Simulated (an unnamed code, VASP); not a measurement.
## TiCd: VASP beside the unnamed code

```
CELL_PARAMETERS angstrom
2.87213 0.00000 0.00000
0.00000 2.87213 0.00000
0.00000 0.00000 8.95655
ATOMIC_POSITIONS crystal
Ti 0.00000 0.50000 0.60976
Ti 0.50000 0.00000 0.39024
Cd 0.00000 0.50000 0.13257
Cd 0.50000 0.00000 0.86743
```

Alike in both runs: functional r2SCAN; dispersion rVV10; k mesh 14 × 14 × 6; occupations gaussian, width 0.1 eV; no spin polarisation.

The unnamed code relaxed the structure, and its values are those at the end. VASP's run is a single point on that final structure, the one shown.

|  | VASP | unnamed code |
| --- | --- | --- |
| version | VASP 6.6.1 | unnamed code |
| potentials or method | VASP PAW PBE potentials, release 64 (Ti_sv, Cd), cutoff 520 eV | scalar-relativistic, plane waves, PAW |
| valence electrons in the cell | 48 | 64 |

```csv
,VASP,unnamed code,unnamed code less VASP
gap on the k mesh at the Fermi level (eV),none,none,-
pressure (GPa),0.7,0.0,-0.66
rms of the force components (eV/Å),0.006,0.000,-0.0054
```

VASP's potentials were made for PBE, not for r2SCAN. A gap of «none» marks a metal or a gap that the smearing closes. VASP's potentials hold 48 valence electrons a cell and the unnamed code's 64, so a difference there can come from the potentials and not from the codes.

Run times:

- unnamed code: 7.8 min of wall time on 1 thread of an Intel Xeon Platinum 8259CL (Skylake/Cascade Lake), started by `dft run input.yaml --threads 1 --pin off --max-ram 3072MiB --backend cpu --events-out ev --progress --plain --runs-dir out`.

Each run was timed once on a host shared with other jobs, which can slow it. The unnamed code's time covers its whole relaxation, of 7 steps. The unnamed code was a development build.
